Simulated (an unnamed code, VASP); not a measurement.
# NiClO: VASP beside the unnamed code

Wanted: the spread between two codes on one cell, functional and k mesh. The cell is taken from a series of runs on this material, whose earlier steps may have relaxed, scaled, displaced or heated it; both programs get it as it stands.

Program: the unnamed code. Level of theory: plane waves, with VASP 6.6.1 beside it; PBE, DFT+U. Results are calculated unless marked as measured.

## (1) The starting structure

It takes space group Pmmn (No. 59, orthorhombic). The conventional cell has a = 3.034 Å, b = 3.678 Å, c = 7.564 Å, α = 90.00°, β = 90.00°, γ = 90.00°. Ni has 4 O at 1.88 to 1.93 Å and 2 Cl at 2.21 Å nearest. Cl has 2 Ni at 2.21 Å nearest. Nearest to O lie 4 Ni at 1.88 to 1.93 Å. As first built, before any earlier steps moved the atoms or strained the cell (in the runner's words): invented: CrClO (Pmmn) with Ni for Cr. Farther neighbours and most contacts between anions are not listed.

## (2) the unnamed code: single point, PBE, DFT+U, pair 1

The unnamed code runs on its PAW soft_1 files.

A single point takes one fixed geometry, so differences don't come from the geometry; what else differs is listed under the comparison.

File input.yaml:

```yaml
crystal:
  lattice:
    - [3.03431, 0.0, 0.0]
    - [0.0, 3.677763, 0.0]
    - [0.0, 0.0, 7.564156]
  atoms:
    - { symbol: Ni, position: [0.0, 0.0, 0.10604032], spin: 2.0 }
    - { symbol: Ni, position: [0.5, 0.5, 0.89395968], spin: 2.0 }
    - { symbol: Cl, position: [0.0, 0.5, 0.68142194] }
    - { symbol: Cl, position: [0.5, 0.0, 0.31857806] }
    - { symbol: O, position: [0.5, 0.0, 0.9478179] }
    - { symbol: O, position: [0.0, 0.5, 0.0521821] }
magnetization:
  spin_polarized: true
kpoints:
  mp_grid: { grid: [6, 5, 3] }
hamiltonian:
  xc: pbe
  hubbard:
    projectors: ortho-atomic
    sites: [{ species: Ni, l: d, u_eff: 3.0 }]
  pseudopotentials: { kind: paw, paw: { folder: soft_1 } }
scf:
  occupations: { method: fermi_dirac, width: 0.02 }
  max_iter: 120
  convergence: { dr2_threshold: 1.0e-08 }
```

The run is started by

```
$ dft run input.yaml --threads 2 --pin off --max-ram 5120MiB --backend cpu --events-out ev --progress --plain --runs-dir out
```

Numbers of over 12 decimals in the logs are rounded to 6 here.

Log:

```text
Engine: dft, aarch64-unknown-linux-gnu
Pseudopotentials: kind: paw
Pseudopotential: Ni, paw, valence charge 18, recommended cutoff 420 eV (normal), soft_1/Ni.paw
Pseudopotential: Cl, paw, valence charge 7, recommended cutoff 420 eV (normal), soft_1/Cl.paw
Pseudopotential: O, paw, valence charge 6, recommended cutoff 420 eV (normal), soft_1/O.paw
Functional definition: PBE
  parameter kappa = 0.804
  parameter beta = 0.066725
  exchange = pbe_x(kappa = kappa, mu = beta*pi^2/3)
  correlation = pbe_c(beta = beta)
Crystal: 6 atoms, lattice volume = 84.412 Å³
Basis set: ecut = 420 eV, 1627 PW (Γ)
Bands: 40, of which v1, the nominal top of the filled ones, is band 31 counted from 1 (30 counted from 0)
Symmetry: 8 space group operations
Space group: Pmmn (ITA 59), of the structure as read, at distance tolerance 4.4e-5 Å
Magnetic group: BNS 59.405 (UNI 503), of the structure as read, at distance tolerance 4.4e-5 Å
k-points: 24 of 90
Non-local potential: Ni, projectors of the file, l = 0: 3, l = 1: 2, l = 2: 3, l = 3: 1
Non-local potential: Cl, projectors of the file, l = 0: 2, l = 1: 2, l = 2: 1
Non-local potential: O, projectors of the file, l = 0: 2, l = 1: 2, l = 2: 1
PAW form: soft (Blöchl's): semilocal exchange-correlation on the pseudo side does not see the compensation charge
PAW one-centre angular grid: Ni, 590 points (default); XC on 64 Gauss nodes
PAW one-centre angular grid: Cl, 110 points (default); XC on 64 Gauss nodes
PAW one-centre angular grid: O, 110 points (default); XC on 64 Gauss nodes
Initial density: superposition of atomic densities (chi_scale 0.1, normalization cell, long waves kept (reshape's long-wave potential 0.20 eV rms))
Starting moments: Σ|m| = 4 μB on 2 of 6 sites
Initial wavefunctions: pseudopotential atomic-orbital guess
Functional: x = pbe(κ = 0.804, μ = 0.219515), c = pbe(β = 0.066725)
SCF iter   1: F=—  HF=-14974.481649 eV  |F-HF|=—  |Δ(HF+E_count)|=         —  Δρ=2.54e-1 (↑3.97e-2 ↓2.54e-1)  dr2=7.32e1  dr2_m=1.02e1  M=1.234 μB ∫|m|=1.269 μB  β_m=0.30  ethr=3.10e-3  ⟨swp⟩=7.0  Hψ=8143  notcnv=0
preconditioner: auto → Kerker (q_TF=auto, 2.592 Å⁻¹)  [metal: Δε(μ)=0.005 eV  Ē_g=13.540 eV  σ=0.020 eV  W_gap=0.06  n_scr=22 (ndim 8)  ℏωp=27.4 eV  f_vac=0.118  D(μ)=9.63/eV (n_scr^D=134)]
spin=Collinear: Kerker preconditioning applied to the charge; magnetization (m = ρ↑ − ρ↓) channel mixes plain (no charge-response kernel on spin).
SCF iter   2: F=—  HF=-14968.774614 eV  |F-HF|=—  |Δ(HF+E_count)|=    5.71e0  Δρ=7.63e-2 (↑7.63e-2 ↓4.18e-2)  dr2=3.14e0  dr2_m=9.68e-1  M=2.120 μB ∫|m|=2.157 μB  β_m=0.30  ethr=3.10e-3  ⟨swp⟩=4.0  Hψ=4977  notcnv=0  defer=118
SCF iter   3: F=—  HF=-14968.664881 eV  |F-HF|=—  |Δ(HF+E_count)|=   1.10e-1  Δρ=3.97e-2 (↑3.60e-2 ↓3.97e-2)  dr2=1.75e0  dr2_m=7.51e-1  M=1.937 μB ∫|m|=1.983 μB  β_m=0.30  ethr=3.10e-3  ⟨swp⟩=2.8  Hψ=4035  notcnv=0  defer=158
SCF iter   4: F=—  HF=-14968.826829 eV  |F-HF|=—  |Δ(HF+E_count)|=   1.62e-1  Δρ=2.01e-2 (↑2.01e-2 ↓1.69e-2)  dr2=4.03e-1  dr2_m=2.20e-1  M=2.000 μB ∫|m|=2.067 μB  β_m=1.00  ethr=2.82e-3  ⟨swp⟩=3.0  Hψ=3560  notcnv=0  defer=153
SCF iter   5: F=—  HF=-14969.072840 eV  |F-HF|=—  |Δ(HF+E_count)|=   2.46e-1  Δρ=1.21e-2 (↑8.04e-3 ↓1.21e-2)  dr2=3.51e-1  dr2_m=5.25e-3  M=2.000 μB ∫|m|=2.115 μB  β_m=1.00  ethr=6.50e-4  ⟨swp⟩=2.1  Hψ=2087  notcnv=0  defer=153
SCF iter   6: F=—  HF=-14969.113711 eV  |F-HF|=—  |Δ(HF+E_count)|=   4.09e-2  Δρ=5.13e-3 (↑5.13e-3 ↓4.76e-3)  dr2=6.57e-2  dr2_m=3.07e-4  M=2.000 μB ∫|m|=2.123 μB  β_m=0.30  ethr=5.67e-4  ⟨swp⟩=2.4  Hψ=3168  notcnv=0  defer=161
SCF iter   7: F=—  HF=-14969.164561 eV  |F-HF|=—  |Δ(HF+E_count)|=   5.09e-2  Δρ=4.01e-3 (↑2.58e-3 ↓4.01e-3)  dr2=3.93e-2  dr2_m=1.09e-3  M=2.000 μB ∫|m|=2.135 μB  β_m=1.00  ethr=1.06e-4  ⟨swp⟩=2.8  Hψ=3486  notcnv=0  defer=172
SCF iter   8: F=—  HF=-14969.200469 eV  |F-HF|=—  |Δ(HF+E_count)|=   3.59e-2  Δρ=4.10e-3 (↑4.10e-3 ↓4.06e-3)  dr2=5.31e-2  dr2_m=4.98e-5  M=2.000 μB ∫|m|=2.135 μB  β_m=0.30  ethr=6.33e-5  ⟨swp⟩=2.2  Hψ=2934  notcnv=0  defer=172
SCF iter   9: F=—  HF=-14969.219905 eV  |F-HF|=—  |Δ(HF+E_count)|=   1.94e-2  Δρ=2.33e-3 (↑2.33e-3 ↓1.64e-3)  dr2=1.37e-2  dr2_m=2.86e-4  M=2.000 μB ∫|m|=2.144 μB  β_m=1.00  ethr=6.33e-5  ⟨swp⟩=2.0  Hψ=2191  notcnv=0  defer=181
SCF iter  10: F=—  HF=-14969.228359 eV  |F-HF|=—  |Δ(HF+E_count)|=   8.45e-3  Δρ=1.12e-3 (↑1.12e-3 ↓7.25e-4)  dr2=1.32e-3  dr2_m=3.44e-4  M=2.000 μB ∫|m|=2.154 μB  β_m=1.00  ethr=2.20e-5  ⟨swp⟩=2.0  Hψ=1978  notcnv=0  defer=181
[...]
preconditioner: auto → Resta (q_TF=auto, 2.592 Å⁻¹)  ε∞=5.7  [insulator: Δε(μ)=0.053 eV  Ē_g=12.671 eV  σ=0.020 eV  W_gap=0.56  n_scr=22 (ndim 8)  ℏωp=27.4 eV  f_vac=0.097  D(μ)=3.15/eV (n_scr^D=22)  ε∞_Penn≈5.7]
spin=Collinear: Resta preconditioning applied to the charge; magnetization (m = ρ↑ − ρ↓) channel mixes plain (no charge-response kernel on spin).
[...]
SCF iter  24: F=—  HF=-14969.124155 eV  |F-HF|=—  |Δ(HF+E_count)|=   2.46e-2  Δρ=1.13e-2 (↑1.13e-2 ↓1.00e-2)  dr2=1.43e-1  dr2_m=5.29e-2  M=-0.104 μB ∫|m|=2.062 μB  β_m=0.24  ethr=4.00e-5  ⟨swp⟩=3.2  Hψ=6079  notcnv=0  defer=246
SCF iter  25: F=—  HF=-14969.122601 eV  |F-HF|=—  |Δ(HF+E_count)|=   1.55e-3  Δρ=5.46e-3 (↑5.46e-3 ↓3.44e-3)  dr2=8.63e-3  dr2_m=1.41e-2  M=-0.167 μB ∫|m|=2.052 μB  β_m=0.16  ethr=4.00e-5  ⟨swp⟩=3.1  Hψ=6399  notcnv=0  defer=252
SCF iter  26: F=—  HF=-14969.141063 eV  |F-HF|=—  |Δ(HF+E_count)|=   1.85e-2  Δρ=2.57e-3 (↑2.57e-3 ↓2.34e-3)  dr2=8.61e-3  dr2_m=1.86e-3  M=-0.080 μB ∫|m|=2.127 μB  β_m=0.70  ethr=1.39e-5  ⟨swp⟩=3.1  Hψ=7587  notcnv=0  defer=254
SCF iter  27: F=—  HF=-14969.142994 eV  |F-HF|=—  |Δ(HF+E_count)|=         —  Δρ=3.52e-3 (↑3.52e-3 ↓2.81e-3)  dr2=1.34e-2  dr2_m=4.39e-3  M=-0.025 μB ∫|m|=2.159 μB  ethr=1.39e-5  ⟨swp⟩=2.6  Hψ=7051  notcnv=0  defer=254
Mixer restart at iter 27: flushing history
SCF iter  28: F=—  HF=-14969.244068 eV  |F-HF|=—  |Δ(HF+E_count)|=         —  Δρ=1.52e-5 (↑1.52e-5 ↓1.30e-5)  dr2=4.91e-7  dr2_m=1.45e-8  M=2.000 μB ∫|m|=2.200 μB  β_m=0.70  ethr=9.22e-10  ⟨swp⟩=5.8  Hψ=12432  notcnv=0  defer=210
SCF iter  29: F=—  HF=-14969.244068 eV  |F-HF|=—  |Δ(HF+E_count)|=   4.40e-7  Δρ=6.53e-5 (↑6.53e-5 ↓2.84e-5)  dr2=5.94e-6  dr2_m=3.26e-7  M=2.000 μB ∫|m|=2.201 μB  β_m=0.43  ethr=7.92e-10  ⟨swp⟩=2.0  Hψ=7183  notcnv=0  defer=210  recentre
SCF iter  30: F=—  HF=-14969.244068 eV  |F-HF|=—  |Δ(HF+E_count)|=   4.49e-7  Δρ=6.51e-6 (↑6.35e-6 ↓6.51e-6)  dr2=9.86e-8  dr2_m=5.23e-9  M=2.000 μB ∫|m|=2.201 μB  β_m=0.46  ethr=7.92e-10  ⟨swp⟩=2.0  Hψ=6139  notcnv=0  defer=210
SCF iter  31: F=—  HF=-14969.244068 eV  |F-HF|=—  |Δ(HF+E_count)|=   1.02e-8  Δρ=4.94e-6 (↑4.94e-6 ↓4.54e-6)  dr2=4.39e-8  dr2_m=4.38e-9  M=2.000 μB ∫|m|=2.200 μB  β_m=0.40  ethr=1.59e-10  ⟨swp⟩=2.4  Hψ=4606  notcnv=0  defer=210
SCF iter  32: F=-14969.244068 eV  HF=-14969.244068 eV  |F-HF|=2.11e-10  |Δ(HF+E_count)|=   3.69e-9  Δρ=1.51e-6 (↑1.51e-6 ↓7.90e-7)  dr2=2.19e-9  dr2_m=4.31e-10  M=2.000 μB ∫|m|=2.200 μB  ethr=1.61e-11  ⟨swp⟩=1.6  Hψ=9475  notcnv=0
SCF 2 converged in 32 iterations: F = -14969.244068 eV  dr2 = 2.19e-9
  greatest PAW one-centre occupation: 1.001 electrons in one spin orbital (limit 2), on the Ni atom at site 0 (counted from 0), in its partial waves of l = 1
an SCF from ferromagnetic starting moments (2.00, 2.00, 0.00, 0.00, 0.00, 0.00 Bohr magnetons, atom by atom) closed no lower than the state that the run had reached (-0.00 meV in free energy), which stands; the SCF set out from the atoms and, under a Hubbard term, can stand on another filling of the shells than the run's state, so that by this SCF it is not known whether that order lies lower
SCF converged after 26 iterations
an eigenvalue changed by more than its tolerance at an iteration that met the thresholds in force, so the SCF went on 2 times, its first undamped step at iteration 24: the last check found none over its tolerance
Magnetization: 2.0000 μB (32.0000 up, 30.0000 down)
Absolute magnetization: 2.2021 μB (∫|ρ↑−ρ↓|, with the PAW one-centre terms)
Spin contamination: 0.1625 ħ² per cell (⟨S²⟩ above its minimum at these occupations)
Per-site moments (μB) at R_I (Å): [(0.942228, 0.776931), (0.942228, 0.776931), (0.014024, 0.911836), (0.014024, 0.911836), (-0.013333, 0.776931), (-0.013333, 0.776931)]
Free energy (F): -14969.244067 eV
Harris-Foulkes:  -14969.244067 eV  (|F-HF|=4.18e-11)
Internal energy: -14969.239838 eV  (E = F + TS)
E sigma→0 (E₀):  -14969.241953 eV
Entropy (-TS):   -0.004230 eV (-0.705 meV/atom)
Fermi energy:    7.252336 eV
--- Per-component energies (eV) ---
  E_band       = -1010.168295
  E_kinetic    = 1315.161930
  E_local      = -14264.977870  (includes V_loc(G=0)·N_el)
  E_nonlocal   = -65.488615
  E_hartree    = 7001.252803
  E_xc         = -582.788327
  E_vxc        = -705.679288  (∫ρ·V_xc dr)
  E_hubbard    = 2.356784  (on-site DFT+U / exact-exchange correction)
  E_vhub       = -20.554099  (the Hubbard potential's part of the band-sum identity)
  E_paw        = -4947.719731  (= ΣΔE_a)
  E_vpaw       = -1271.139574  (= ΣTr[D̂ρ^β])
  E_aug_tail   = 0.003362  (compensation charges beyond the density's cutoff)
  E_ewald      = -3427.040173
  E_smearing   = -0.004230  (= −TS)
  E_closure    = 0.000000  (closes the sum)
  Σ components = -14969.244067   (vs F -14969.244067, Δ=0.00e0)
Occupation matrices written to <dir>
```

It took 65 s on 2 threads of Arm Neoverse V1, shared host; peak memory 0.6 GiB.

(Continued in part 2 of 3.)

[Lines on the potential files, build, host, timing and source positions are cut from VASP's logs without a mark.]

[Logs are printed without paths, hosts, clocks, repeated set-up lines and the standing remarks that a program may print on its own settings, such as how far it seeks lower states.]

[Hosts, paths, dates, database ids (printed as entryN), source tags and the programs' standing remarks are cut or masked in the printed files.]

[VASP runs that did not converge can be left out without a line of their own.]
